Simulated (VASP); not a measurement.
# The (2 1 1) face of Li (space group 229): relaxation and electronic structure, part 2 of 2

Aim: model the (2 1 1) face of Li (space group 229) by a slab and find how far its highest filled level lies below the vacuum.

VASP 6.6.1; PBE with D3(BJ); plane waves and PAW (Li).

So far. Step 2 (Relaxing the slab): The run ended after 12 ionic steps, 0.101 eV below its first step, once the forces on the free atoms met EDIFFG = -0.03.

### 3. Potential and states of the slab

A static run writes the electrostatic potential without exchange and correlation (LVHAR), which is flat in the vacuum and gives the level to count from. The dipole correction cancels the field that unlike faces would set up across the vacuum.

INCAR

```
SYSTEM = Li
PREC = Normal
ENCUT = 300
EDIFF = 1E-06
NELM = 120
ISMEAR = 0
SIGMA = 0.05
LREAL = .FALSE.
ALGO = Fast
GGA = PE
IVDW = 12
NBANDS = 24
LORBIT = 11
LWAVE = .FALSE.
LCHARG = .TRUE.
LASPH = .TRUE.
IDIPOL = 3
LDIPOL = .TRUE.
DIPOL = 0.5 0.5 0.5
LVHAR = .TRUE.
LVACPOTAV = .TRUE.
LELF = .TRUE.
NEDOS = 1500
```

POSCAR

```
Li
1.0
    5.8195156884      0.0000000000      0.0000000000
   -7.4066563307      2.5917898158      0.0000000000
    0.0000000000      0.0000000000     26.0286600801
Li
8
Direct
    0.7802662294      0.7802662294      0.6758332752
    0.3477068152      0.8477068152      0.6296562168
    0.1077989923      0.1077989923      0.5759483527
    0.7500000000      0.2500000000      0.5275209270
    0.4166666670      0.4166666670      0.4724790730
    0.0588676737      0.5588676737      0.4240516473
    0.8189598518      0.8189598518      0.3703437832
    0.3864004376      0.8864004376      0.3241667248
```

KPOINTS

```
Automatic mesh
0
Gamma
12 12 1
0 0 0
```

KPOINTS_OPT

```
Line mode
14
Line-mode
Reciprocal
  0.00000000   0.00000000   0.00000000 GAMMA
 -0.50000000   0.50000000   0.00000000 X

 -0.50000000   0.50000000   0.00000000 X
  0.00000000  -0.50000000   0.00000000 S

  0.00000000  -0.50000000   0.00000000 S
  0.50000000  -1.00000000   0.00000000 Y

  0.50000000  -1.00000000   0.00000000 Y
  0.00000000   0.00000000   0.00000000 GAMMA

  0.00000000   0.00000000   0.00000000 GAMMA
  0.00000000  -0.50000000   0.00000000 S
```

PAW data sets: Li (PBE family, release 64).

Launch:

```
$ mpirun -np 4 vasp_std
```

The program printed:

```text
[banner, memory and clock lines left out]
running    4 mpi-ranks, on    1 nodes
 distrk:  each k-point on    4 cores,    1 groups
 distr:  one band on    1 cores,    4 groups

 POSCAR found type information on POSCAR Li
 POSCAR found :  1 types and       8 ions
 LDA part: xc-table for (Slater+PW92), standard interpolation
 POSCAR, INCAR and KPOINTS ok, starting setup
 FFT: planning ... GRIDC
 FFT: planning ... GRID_SOFT
 FFT: planning ... GRID
 WAVECAR not read
 entering main loop
       N       E                     dE             d eps       ncg     rms          rms(c)
DAV:   1    -0.627052258499E+01   -0.62705E+01   -0.14425E+03  2352   0.130E+02
DAV:   2    -0.154096670882E+02   -0.91391E+01   -0.86836E+01  3168   0.258E+01
DAV:   3    -0.158548469562E+02   -0.44518E+00   -0.43938E+00  3136   0.488E+00
DAV:   4    -0.158730167676E+02   -0.18170E-01   -0.18163E-01  3160   0.101E+00
DAV:   5    -0.158742486717E+02   -0.12319E-02   -0.12319E-02  3624   0.260E-01    0.195E+00
RMM:   6    -0.145226601091E+02    0.13516E+01   -0.84754E-02  2751   0.438E-01    0.118E+00
RMM:   7    -0.143225449429E+02    0.20012E+00   -0.22123E-02  2910   0.252E-01    0.580E-01
RMM:   8    -0.142110032339E+02    0.11154E+00   -0.27615E-02  3163   0.269E-01    0.407E-01
RMM:   9    -0.142365406016E+02   -0.25537E-01   -0.74309E-03  2727   0.141E-01    0.288E-01
RMM:  10    -0.141934511699E+02    0.43089E-01   -0.88506E-03  3121   0.150E-01    0.137E-01
RMM:  11    -0.141972533142E+02   -0.38021E-02   -0.15749E-03  2946   0.710E-02    0.378E-02
RMM:  12    -0.141978730332E+02   -0.61972E-03   -0.82636E-04  3058   0.535E-02    0.267E-02
RMM:  13    -0.141994621610E+02   -0.15891E-02   -0.35256E-04  3013   0.338E-02    0.100E-02
RMM:  14    -0.141996156221E+02   -0.15346E-03   -0.89061E-05  3189   0.183E-02    0.734E-03
RMM:  15    -0.141998071018E+02   -0.19148E-03   -0.39918E-05  3216   0.121E-02    0.317E-03
RMM:  16    -0.141998331044E+02   -0.26003E-04   -0.67112E-06  2924   0.586E-03    0.228E-03
RMM:  17    -0.141998654155E+02   -0.32311E-04   -0.71861E-06  3298   0.409E-03    0.163E-03
RMM:  18    -0.141999205228E+02   -0.55107E-04   -0.32269E-06  3058   0.271E-03    0.747E-04
RMM:  19    -0.141999448710E+02   -0.24348E-04   -0.12761E-06  3090   0.177E-03    0.565E-04
RMM:  20    -0.141999501224E+02   -0.52514E-05   -0.30245E-07  2988   0.103E-03    0.146E-04
RMM:  21    -0.141999502160E+02   -0.93557E-07   -0.60059E-08  2572   0.623E-04
|                                                                             |
|           W    W    AA    RRRRR   N    N  II  N    N   GGGG   !!!           |
|           W    W   A  A   R    R  NN   N  II  NN   N  G    G  !!!           |
|           W    W  A    A  R    R  N N  N  II  N N  N  G       !!!           |
|           W WW W  AAAAAA  RRRRR   N  N N  II  N  N N  G  GGG   !            |
|           WW  WW  A    A  R   R   N   NN  II  N   NN  G    G                |
|           W    W  A    A  R    R  N    N  II  N    N   GGGG   !!!           |
|                                                                             |
|     Did not find any points to average over, which means that no vacuum     |
|     field-free region was found. Please increase the size of  your cell     |
|     in the dimension of the dipole correction to obtain accurate            |
|     workfunction values.                                                    |
|                                                                             |

   1 F= -.15276251E+02 E0= -.15273231E+02  d E =-.604002E-02
 Start KPOINTS_OPT (optional k-point list driver)
k-point batch [1-49\70]
       N       E                     dE             ncg
DAV:   1    -0.523462245810E+03   -0.79488E+04     2352
DAV:   2    -0.957404645479E+03   -0.43394E+03     3160
DAV:   3    -0.979306893940E+03   -0.21902E+02     3152
DAV:   4    -0.979708891771E+03   -0.40200E+00     2888
DAV:   5    -0.979721487159E+03   -0.12595E-01     3176
DAV:   6    -0.979722197067E+03   -0.70991E-03     3104
DAV:   7    -0.979722217172E+03   -0.20105E-04     3112
DAV:   8    -0.979722218152E+03   -0.97960E-06     2168
k-point batch [50-70\70]
       N       E                     dE             ncg
DAV:   1     0.561543151173E+04   -0.21852E+04     1008
DAV:   2     0.545831084186E+04   -0.15712E+03     1296
DAV:   3     0.545048661052E+04   -0.78242E+01     1328
DAV:   4     0.545032171666E+04   -0.16489E+00     1232
DAV:   5     0.545031487126E+04   -0.68454E-02     1368
DAV:   6     0.545031443908E+04   -0.43218E-03     1312
DAV:   7     0.545031443304E+04   -0.60365E-05     1344
DAV:   8     0.545031443286E+04   -0.17504E-06      904
```

Wall time 2.2 min (4 MPI ranks of Intel Xeon 6975P-C (Granite Rapids), shared host); peak memory 0.93 GiB.

Parts of OUTCAR (step 3):

```text
 Found     49 irreducible k-points:

   k-points           NKPTS =     49   k-points in BZ     NKDIM =     49   number of bands    NBANDS=     24

   NELECT =       8.0000    total number of electrons

 E-fermi :  -1.5162

 k-point     1 :       0.0000    0.0000    0.0000
  band No.  band energies     occupation
      1      -4.9251      2.00000
      2      -4.4202      2.00000
      3      -3.5246      2.00000
      4      -2.4216      2.00000
      5      -1.4170      0.00498
      6      -1.2699      0.00000
      7      -0.6553      0.00000
      8      -0.2296      0.00000
      9       0.5286      0.00000
    ...

 k-point     2 :       0.0833    0.0000    0.0000
  band No.  band energies     occupation
      1      -4.7142      2.00000
      2      -4.2094      2.00000
      3      -3.3121      2.00000
      4      -2.2063      2.00000
      5      -1.8062      2.00000
      6      -1.2603      0.00000
      7      -1.2018      0.00000
      8      -0.4196      0.00000
      9       0.1975      0.00000
     10       0.7173      0.00000
    ...

 Edisp (eV)   -1.07630

  Total      -1.52776    -1.23967    -0.17394    -0.28227    -0.22233     0.13615
  in kB      -6.23485    -5.05916    -0.70988    -1.15194    -0.90734     0.55563
  external pressure =       -4.00 kB  Pullay stress =        0.00 kB

 POSITION                                       TOTAL-FORCE (eV/Angst)
 -----------------------------------------------------------------------------------
     -1.23839      2.02229     17.59103         0.008931     -0.014584     -0.010417
     -4.25519      2.19708     16.38911         0.006102     -0.009964     -0.009240
     -0.17109      0.27939     14.99116        -0.003750      0.006124      0.009323
      2.51297      0.64795     13.73066         0.019701     -0.032172     -0.033533
     -0.66131      1.07991     12.29800        -0.019701      0.032172      0.033533
     -3.79676      1.44847     11.03750         0.003750     -0.006124     -0.009323
     -1.29980      2.12257      9.63955        -0.006102      0.009964      0.009240
     -4.31660      2.29736      8.43763        -0.008931      0.014584      0.010417
 -----------------------------------------------------------------------------------
    total drift:                                0.000052     -0.000003     -0.000002

  FREE ENERGIE OF THE ION-ELECTRON SYSTEM (eV)
  ---------------------------------------------------
  free  energy   TOTEN  =       -15.2762510420 eV

  energy  without entropy=      -15.2702110190  energy(sigma->0) =      -15.27323103

 vacuum level on the upper side and lower side of the slab         1.507         1.507

[... 9 parts as in an earlier step ...]

[... 6 further parts left out ...]
```

Numbers from this step:

| Item | Value |
| --- | --- |
| electronic cycles | 21 |
| DOS at the Fermi level | 4.813 states/eV/cell |
| vacuum levels | 1.507, 1.507 eV |
| work functions of the upper and lower face | 3.023, 3.023 eV |

The electronic bands at the labelled points (eV, zero at the Fermi level; # counts the bands kept):

| point | #1 | #2 | #3 | #4 | #5 | #6 | #7 | #8 |
| --- | --- | --- | --- | --- | --- | --- | --- | --- |
| Γ | -3.41 | -2.90 | -2.01 | -0.91 | 0.10 | 0.25 | 0.86 | 1.29 |
| 0.46 of the way | -3.17 | -2.66 | -1.77 | -0.80 | -0.64 | -0.25 | 0.31 | 0.63 |
| X | -2.28 | -2.28 | -1.77 | -1.77 | -0.85 | -0.85 | 0.20 | 0.20 |
| 0.54 of the way | -1.39 | -1.39 | -0.89 | -0.89 | 0.04 | 0.04 | 1.21 | 1.21 |
| S | 0.23 | 0.23 | 0.56 | 0.56 | 0.94 | 0.94 | 1.50 | 1.50 |
| 0.54 of the way | -0.25 | -0.14 | 0.14 | 0.31 | 0.66 | 1.08 | 2.13 | 2.85 |
| Y | -0.46 | -0.32 | -0.09 | 0.16 | 0.53 | 1.12 | 2.48 | 3.25 |
| 0.46 of the way | -2.53 | -2.03 | -1.12 | 0.01 | 1.10 | 1.40 | 2.01 | 2.32 |
| Γ | -3.41 | -2.90 | -2.01 | -0.91 | 0.10 | 0.25 | 0.86 | 1.29 |
| 0.46 of the way | -2.52 | -2.01 | -1.11 | -0.12 | 0.06 | 0.45 | 1.09 | 1.36 |
| S | 0.23 | 0.23 | 0.56 | 0.56 | 0.94 | 0.94 | 1.50 | 1.50 |

The density of states has structure finer than the step of the table below, so its rows give means over 0.25 eV, whole bins alone (the curve runs from -4.04 to 7.94 eV). Peaks (eV: height): total 4.055: 9.03, 4.339: 8.66, 4.529: 8.03, 4.907: 8.34, 5.381: 9.23, 5.712: 8.09, 6.185: 7.83; Li s -2.525: 0.465, -0.773: 0.472, -0.537: 0.407, 3.345: 0.496, 3.676: 0.400, 4.055: 0.448, 4.339: 0.411; Li p 0.457: 1.25, 0.978: 1.06, 4.055: 1.11, 5.428: 1.06, 5.759: 1.05, 6.801: 1.05, 7.132: 1.04.

Means over bins of 0.048 eV. Density of states against energy, zero at the Fermi level; means over each step; values in states/eV/cell:

```csv
energy (eV),total,Li s,Li p
-3.75,0,0,0
-3.50,0.122,0.0236,8.3e-4
-3.25,0.782,0.147,0.0103
-3.00,1.03,0.183,0.0255
-2.75,1.48,0.252,0.0495
-2.50,1.87,0.302,0.0825
-2.25,1.53,0.232,0.0880
-2.00,2.36,0.335,0.152
-1.75,2.36,0.316,0.170
-1.50,2.65,0.330,0.225
-1.25,2.51,0.289,0.241
-1.00,2.45,0.258,0.260
-0.75,3.51,0.331,0.387
-0.50,3.76,0.318,0.458
-0.25,3.05,0.225,0.423
0.00,4.28,0.260,0.638
0.25,4.48,0.197,0.717
0.50,5.35,0.198,0.906
0.75,4.07,0.108,0.756
1.00,4.58,0.114,0.863
1.25,3.20,0.0853,0.538
1.50,4.17,0.0964,0.724
1.75,3.11,0.0737,0.521
2.00,3.52,0.0755,0.625
2.25,2.82,0.0488,0.498
2.50,2.72,0.0452,0.481
2.75,1.54,0.0267,0.272
3.00,2.75,0.0751,0.376
3.25,5.26,0.320,0.579
3.50,5.45,0.302,0.497
3.75,6.50,0.349,0.663
4.00,7.34,0.370,0.891
4.25,7.20,0.341,0.721
4.50,6.51,0.284,0.753
4.75,5.27,0.214,0.612
5.00,6.92,0.228,0.857
5.25,6.88,0.214,0.904
5.50,6.38,0.199,0.813
5.75,6.94,0.260,0.881
6.00,6.51,0.278,0.791
6.25,6.81,0.303,0.793
6.50,5.91,0.312,0.885
6.75,5.70,0.294,0.811
7.00,4.02,0.233,0.597
7.25,4.57,0.238,0.822
7.50,3.40,0.171,0.609
7.75,2.46,0.142,0.542
```

The planar average of the electrostatic potential oscillates, so the rows of the table below give means over windows of 1.28 Å about each position, cut where the curve ends. Its maxima inside the range that stand out by 2 % of the span (Å: eV): 9.1: -0.647, 10.3: 0.336, 11.6: -0.184, 13.0: 0.434, 14.4: -0.184, 15.7: 0.336, 17.0: -0.647. Its minima: 8.5: -1.23, 9.5: -0.991, 11.0: -0.838, 12.2: -0.822, 13.8: -0.822, 15.0: -0.838, 16.5: -0.991, 17.5: -1.23.

Zero at the Fermi level. Planar average of the electrostatic potential against height; means over each step:

```
height (Å)  planar average of the electrostatic potential (eV)
      0.64                                                3.02
      1.92                                                3.02
      3.20                                                3.02
      4.48                                                3.02
      5.76                                                2.95
      7.04                                                2.29
      8.32                                              -0.493
      9.60                                              -0.633
     10.88                                              -0.371
     12.16                                              -0.464
     13.44                                              -0.275
     14.72                                              -0.508
     16.00                                              -0.347
     17.28                                              -0.891
     18.56                                                1.53
     19.84                                                2.86
     21.12                                                3.01
     22.40                                                3.02
     23.68                                                3.02
     24.96                                                3.02
```

Density of states in the PAW spheres, an atom over height of the layer and energy from the Fermi level.

Ten even steps from '0' (0.000 states/eV) to '9' (0.142 states/eV), each cell a mean:
```
99888899
77788777
66677666
55555555
44555544
44444444
34444443
23322332
12322321
01222210
00000000
00000000
00000000
00000000
00000000
00000000
00000000
00000000
00000000
00000000
00000000
00000000
```
Columns: height of the layer (Å) from 8.4 to 17.6 (not evenly spaced); rows upwards: energy from the Fermi level (eV) from -7.9 to 0.5.

Valence density in the ca plane at fractional y = 0.819, with atoms of Li within 0.2 Å of it. It is the smooth field of the valence electrons, not physical close to the nuclei.

Ten even steps from '0' (0.000 e/Å³) to '9' (0.060 e/Å³), each cell a mean:
```
01234566667899887888998889999754321100000000
01124554446889888888888889998533221100000000
01123443335789888888887778997433221100000000
01123444445899988888887668998543221100000000
01234566667899998888887668999764321100000000
01234678888999998888887778999875431100000000
01235789999888998888988889999876421100000000
01245789999878889888999999988875421000000000
11235689998766788888899988766664321000000000
11223468998656788888899986544554321000000000
11223347998766788888899986433444321000000000
11223347999877888888889986444444321000000000
01223468999888898888889987655654321000000000
01234679999989998888889998888765321000000000
01235689999999888888889999999875421100000000
01235678889999888888899999999875421100000000
```
Columns run along c (16.0 Å, from fractional 0.25 to 0.87 of the cell), rows up along a (5.8 Å). Atoms in or near the plane, at fractional coordinates: Li at (0.68, 0.78), Li at (0.63, 0.35), Li at (0.37, 0.82), Li at (0.32, 0.39).

Electrostatic potential energy in the ca plane at fractional y = 0.819, with atoms of Li within 0.2 Å of it. With pseudopotentials it is smooth inside the atoms' cores, unlike the true potential.

Ten even steps from '0' (-18 eV) to '9' (2 eV), each cell a mean:
```
99999986557899888899999999998644688999999999
99999862004799888899998889986200378999999999
99999860002789988999987778886100268999999999
99999862004799999999987667886200478999999999
99999975346899999999987667888645688999999999
99999988778999999999987778999888889999999999
99999999999888999999998889999999999999999999
99998889998877899999999998888999999999999999
99876678998766789999999998656899999999999999
98762136887645789999999986202689999999999999
98740005888656799999899984000489999999999999
98740005898877899998889985000589999999999999
98863247899989999988889987434789999999999999
99887678999999999998899998877899999999999999
99998889999999999999999999998889999999999999
99999988889999988899999999999877889999999999
```
Columns run along c (16.0 Å, from fractional 0.25 to 0.87 of the cell; values clipped at the 3rd and 97th percentile), rows up along a (5.8 Å). Atoms in or near the plane, at fractional coordinates: Li at (0.68, 0.78), Li at (0.63, 0.35), Li at (0.37, 0.82), Li at (0.32, 0.39).

ELF in the ca plane at fractional y = 0.819, with atoms of Li within 0.2 Å of it. It is the smooth field of the valence electrons, not physical close to the nuclei.

Values, 9 rows by 16 columns, each cell a mean:
```
0.25 0.48 0.31 0.17 0.55 0.50 0.51 0.64 0.55 0.62 0.40 0.10 0.20 0.10 0.02 0.09
0.20 0.36 0.10 0.02 0.48 0.56 0.58 0.59 0.27 0.48 0.21 0.01 0.12 0.10 0.02 0.02
0.26 0.49 0.34 0.19 0.56 0.64 0.63 0.56 0.20 0.48 0.49 0.26 0.29 0.12 0.02 0.02
0.37 0.67 0.71 0.57 0.55 0.63 0.64 0.61 0.47 0.58 0.73 0.69 0.45 0.13 0.02 0.04
0.36 0.54 0.66 0.59 0.27 0.51 0.64 0.63 0.62 0.44 0.51 0.61 0.38 0.10 0.01 0.00
0.20 0.09 0.21 0.49 0.13 0.45 0.63 0.60 0.60 0.12 0.09 0.39 0.26 0.07 0.01 0.00
0.15 0.03 0.14 0.56 0.38 0.57 0.60 0.53 0.58 0.10 0.08 0.39 0.27 0.07 0.01 0.00
0.27 0.34 0.52 0.67 0.61 0.64 0.57 0.54 0.62 0.44 0.50 0.61 0.38 0.10 0.01 0.00
0.33 0.62 0.69 0.61 0.64 0.58 0.54 0.62 0.65 0.66 0.70 0.60 0.40 0.12 0.02 0.01
```
Columns run along c (16.0 Å, from fractional 0.25 to 0.87 of the cell), rows up along a (5.8 Å). Atoms in or near the plane, at fractional coordinates: Li at (0.68, 0.78), Li at (0.63, 0.35), Li at (0.37, 0.82), Li at (0.32, 0.39).

The map of layer states is cut here 0.5 eV above the Fermi level, so it leaves out the states above that.

The vacuum level lies 3.02 eV above the Fermi level at the upper face; both faces agree, as the slab has next to no dipole.

The program found no field-free point at its default tolerance, but its printed level agrees with the flat part of the planar average.

On this mesh the fine structure of the density of states is sampling noise, and high empty states may be cut by the number of bands.

### 4. Derived quantities

This step: slab, PBE + D3(BJ); plane waves and PAW (VASP 6.6.1).

No new run; the numbers come from the runs before.

### 5. What came out

- work function of the clean slab: 3.02 eV

In words: The work function is 3.02 eV at both faces. The atom that ends on top (Li) moved inwards by 0.44 Å. The cell in the plane was kept as given and was not relaxed here.

[Lines on the potential files, build, host, timing and source positions are cut from VASP's logs without a mark.]

[Logs are printed without paths, hosts, clocks, repeated set-up lines and the standing remarks that a program may print on its own settings, such as how far it seeks lower states.]

[Hosts, paths, dates, database ids (printed as entryN), source tags and the programs' standing remarks are cut or masked in the printed files.]

[Runs that stopped without an error message from VASP are left out.]

[In band tables of VASP the shares of atoms and orbitals are scaled to a sum of 1 inside the atoms' spheres.]
